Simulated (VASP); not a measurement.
# Mg16S15 (a cell with a defect) in VASP: further runs, part 2 of 2

VASP 6.6.1. Earlier steps stand in the parts before.

### 4 Single point, PBEsol, collinear spin, twin_end start

INCAR reads:

```
SYSTEM = Mg16S15
PREC = Accurate ; ENCUT = 520
EDIFF = 1E-6 ; ISMEAR = -1
SIGMA = 0.01 ; LREAL = Auto
LASPH = .True. ; NELM = 150
ALGO = Normal ; ISIF = 2
LWAVE = .False. ; LCHARG = .True.
ISPIN = 2 ; MAGMOM = 0 0.01 0 0.01 0.01 0.02 0.02 0.01 0 0.02 0 0.02 0.01 0.01 0.02 0.02 0 0.01 0 0.01 0.01 0.01 0.01 0.01 0 0.01 0.01 0.01 0.01 0.01 0.01
LORBIT = 11 ; NUPDOWN = 1.0
GGA = PS ; LELF = .True.
LVHAR = .True. ; NELECT = 121.0
NBANDS = 86
```

KPOINTS reads:

```
Automatic mesh
0
Gamma
  1 1 1
  0 0 0
```

POSCAR reads:

```
Mg16S15
1.0
   -5.1819025600      5.1819025600      5.1819025600
    5.1819025600     -5.1819025600      5.1819025600
    5.1819025600      5.1819025600     -5.1819025600
Mg S
16 15
Direct
   -0.0017511365     -0.0004052789     -0.0002269120
   -0.0015383469      0.2498115865      0.7500433144
   -0.0011930727      0.4998767876      0.5000625638
   -0.0014732806      0.7498643893      0.2500662112
    0.2484548641     -0.0001207998      0.7500632805
    0.2513087628      0.2527203268      0.5001411703
    0.2512567685      0.4998526482      0.2528318167
    0.2485299527      0.7499056556      0.0001411488
    0.4984964356      0.0001462042      0.5000505647
    0.4984933590      0.2525864405      0.2526913517
    0.4985010995      0.4998560696      0.0003661476
    0.4983605705      0.7470090685      0.7472520003
    0.7485052157     -0.0001048591      0.2500664399
    0.7485248963      0.2498565125      0.0000613196
    0.7458404124      0.4999208422      0.7474012515
    0.7458520363      0.7471390845      0.5000356511
   -0.0015221380     -0.0001157144      0.5000294643
    0.0023774250      0.2517454634      0.2519198524
   -0.0014921629      0.4998561617      0.0000887258
   -0.0053006608      0.7478719632      0.7480968545
    0.2503636592      0.0037535942      0.2519217888
    0.2503198031      0.2517062307      0.0039067872
    0.2504825816      0.4998578552      0.7482714562
    0.2504951629      0.7480222804      0.5000705004
    0.4984670982     -0.0001456007      0.0000377535
    0.4985138658      0.2518970231      0.7482718328
    0.4985690318      0.7480688371      0.2521297542
    0.7464645588     -0.0040604578      0.7479983780
    0.7466421210      0.2518730167      0.5000366123
    0.7466938050      0.4998433352      0.2520438799
    0.7464866192      0.7478356538     -0.0037830214
```

Potentials or basis: VASP PAW PBE potentials, release 64 (Mg, S).

Run with:

```console
> cat potpaw_PBE.64/Mg/POTCAR potpaw_PBE.64/S/POTCAR > POTCAR
> mpirun -np 1 vasp_gam > vasp.out
```

OUTCAR:

```text
SYSTEM = Mg16S15
   PREC = Accurate
   ENCUT = 520
   EDIFF = 1E-6
   ISMEAR = -1
   LREAL = Auto
   LASPH = .True.
   NELM = 150
   ISIF = 2
   ISPIN = 2
   LORBIT = 11
   NUPDOWN = 1.0
   GGA = PS
   NELECT = 121.0

 ion  position               nearest neighbor table
   1  0.998  1.000  1.000-  20 2.59  28 2.59  31 2.59  22 2.59  21 2.59  18 2.59
   2  0.998  0.250  0.750-  17 2.59  19 2.59  28 2.61  22 2.61  23 2.61  29 2.61
   3  0.999  0.500  0.500-  24 2.59  18 2.59  23 2.59  30 2.59  20 2.59  29 2.59
   4  0.999  0.750  0.250-  19 2.59  17 2.59  24 2.61  30 2.61  31 2.61  21 2.61
   5  0.248  1.000  0.750-  25 2.59  17 2.59  20 2.61  22 2.61  26 2.61  24 2.61
   6  0.251  0.253  0.500-  23 2.57  26 2.57  18 2.57  21 2.57  17 2.62  12 3.62   7 3.62  15 3.62
                            10 3.62
   7  0.251  0.500  0.253-  18 2.57  22 2.57  24 2.57  27 2.57  19 2.62  12 3.62   6 3.62  10 3.62
                            16 3.62
   8  0.249  0.750  0.000-  25 2.59  19 2.59  21 2.61  20 2.61  27 2.61  23 2.61
   9  0.498  0.000  0.500-  21 2.59  29 2.59  26 2.59  27 2.59  28 2.59  24 2.59
  10  0.498  0.253  0.253-  22 2.57  30 2.57  21 2.57  29 2.57  25 2.62   7 3.62  16 3.62   6 3.62
                            15 3.63
  11  0.499  0.500  0.000-  22 2.59  30 2.59  27 2.59  26 2.59  23 2.59  31 2.59
  12  0.498  0.747  0.747-  23 2.57  24 2.57  31 2.57  28 2.57  25 2.62   6 3.62   7 3.62  15 3.62
                            16 3.63
  13  0.749  1.000  0.250-  17 2.59  25 2.59  29 2.61  27 2.61  18 2.61  31 2.61
[... 431 lines left out ...]
    -5.181902560  5.181902560  5.181902560     0.000000000  0.096489657  0.096489657
     5.181902560 -5.181902560  5.181902560     0.096489657  0.000000000  0.096489657
     5.181902560  5.181902560 -5.181902560     0.096489657  0.096489657  0.000000000

 POSITION                                       TOTAL-FORCE (eV/Angst)
 -----------------------------------------------------------------------------------
      5.18770      5.17375      5.17190         0.004960      0.001682     -0.000697
      0.00722      7.76608      2.58178         0.000535     -0.001307      0.000069
      0.00587      5.17668      5.17476         0.004521     -0.003893     -0.005262
      0.00727      2.58436      7.76417         0.000126     -0.001058      0.000635
      7.78056     -0.00705      2.58199        -0.001528      0.000787      0.001312
      2.59900      2.58437      0.02015        -0.002516      0.000332     -0.714949
[... 23 lines left out ...]
      0.02691      2.58522      5.15337         0.162274     -0.003072     -0.161211
      5.16929      5.15531      2.58113        -0.161410     -0.163032      0.003825
 -----------------------------------------------------------------------------------
    total drift:                                0.010278     -0.009724     -0.012865

  FREE ENERGIE OF THE ION-ELECTRON SYSTEM (eV)
  ---------------------------------------------------
  free  energy   TOTEN  =      -140.3414506613 eV

  energy  without entropy=     -140.3414506612  energy(sigma->0) =     -140.34145066

 total charge

# of ion       s       p       d       tot
------------------------------------------
    1        0.126   0.130   0.042   0.299
    2        0.127   0.127   0.040   0.293
    3        0.126   0.130   0.042   0.299
    4        0.127   0.127   0.040   0.293
    5        0.127   0.127   0.040   0.293
    6        0.133   0.127   0.037   0.297
[... 23 lines left out ...]
   30        1.302   2.486   0.000   3.788
   31        1.302   2.486   0.000   3.788
--------------------------------------------------
tot         21.596  39.332   0.628  61.556

 magnetization (x)

# of ion       s       p       d       tot
------------------------------------------
    1        0.001  -0.000   0.000   0.001
    2        0.006   0.000   0.000   0.006
    3        0.001  -0.000   0.000   0.001
    4        0.006   0.000   0.000   0.006
    5        0.006   0.000   0.000   0.006
    6        0.005   0.006   0.001   0.012
[... 23 lines left out ...]
   30        0.002   0.002   0.000   0.004
   31        0.002   0.002   0.000   0.004
--------------------------------------------------
tot          0.114   0.051   0.007   0.172
```

Run time: 2.4 min. Hardware: 1 thread of Intel Xeon 6975P-C (Granite Rapids), shared host; peak memory 0.93 GiB.

What came out:

```
Free energy                                           : -140.3415 eV
Largest force                                         : 0.715 eV/Å
Net moment                                            : 1.00 μB per cell
Valence electrons inside the program's atomic spheres : Mg 0.30, 0.29; S 3.79
```

Forces in eV/Å, atoms in the order of the input:
```
Mg   0.005  0.002 -0.001
Mg   0.001 -0.001  0.000
Mg   0.005 -0.004 -0.005
Mg   0.000 -0.001  0.001
Mg  -0.002  0.001  0.001
Mg  -0.003  0.000 -0.715
Mg   0.001 -0.714  0.002
Mg  -0.001  0.000  0.000
Mg  -0.001  0.003 -0.004
Mg  -0.713  0.003 -0.002
Mg  -0.002 -0.004  0.003
Mg   0.715  0.003  0.004
Mg  -0.001  0.000  0.000
Mg  -0.001  0.000  0.000
Mg  -0.002  0.713 -0.001
Mg   0.001  0.000  0.713
S    0.001  0.000 -0.001
S    0.001  0.163  0.161
S    0.001 -0.002  0.000
S    0.002 -0.162 -0.160
S    0.161  0.003  0.162
S    0.161  0.162  0.004
S   -0.161 -0.001  0.162
S   -0.163  0.162 -0.001
S    0.001 -0.001 -0.001
S   -0.004 -0.162  0.163
S   -0.004  0.160 -0.163
S   -0.160  0.004 -0.162
S    0.162 -0.160 -0.002
S    0.162 -0.003 -0.161
S   -0.161 -0.163  0.004
```

Caveat: the cell carries a net charge on a neutralising background, which shifts energy and pressure; the PAW data sets were made with another functional, which shifts forces and pressure a little; the total moment is fixed, so each spin has its own Fermi level.
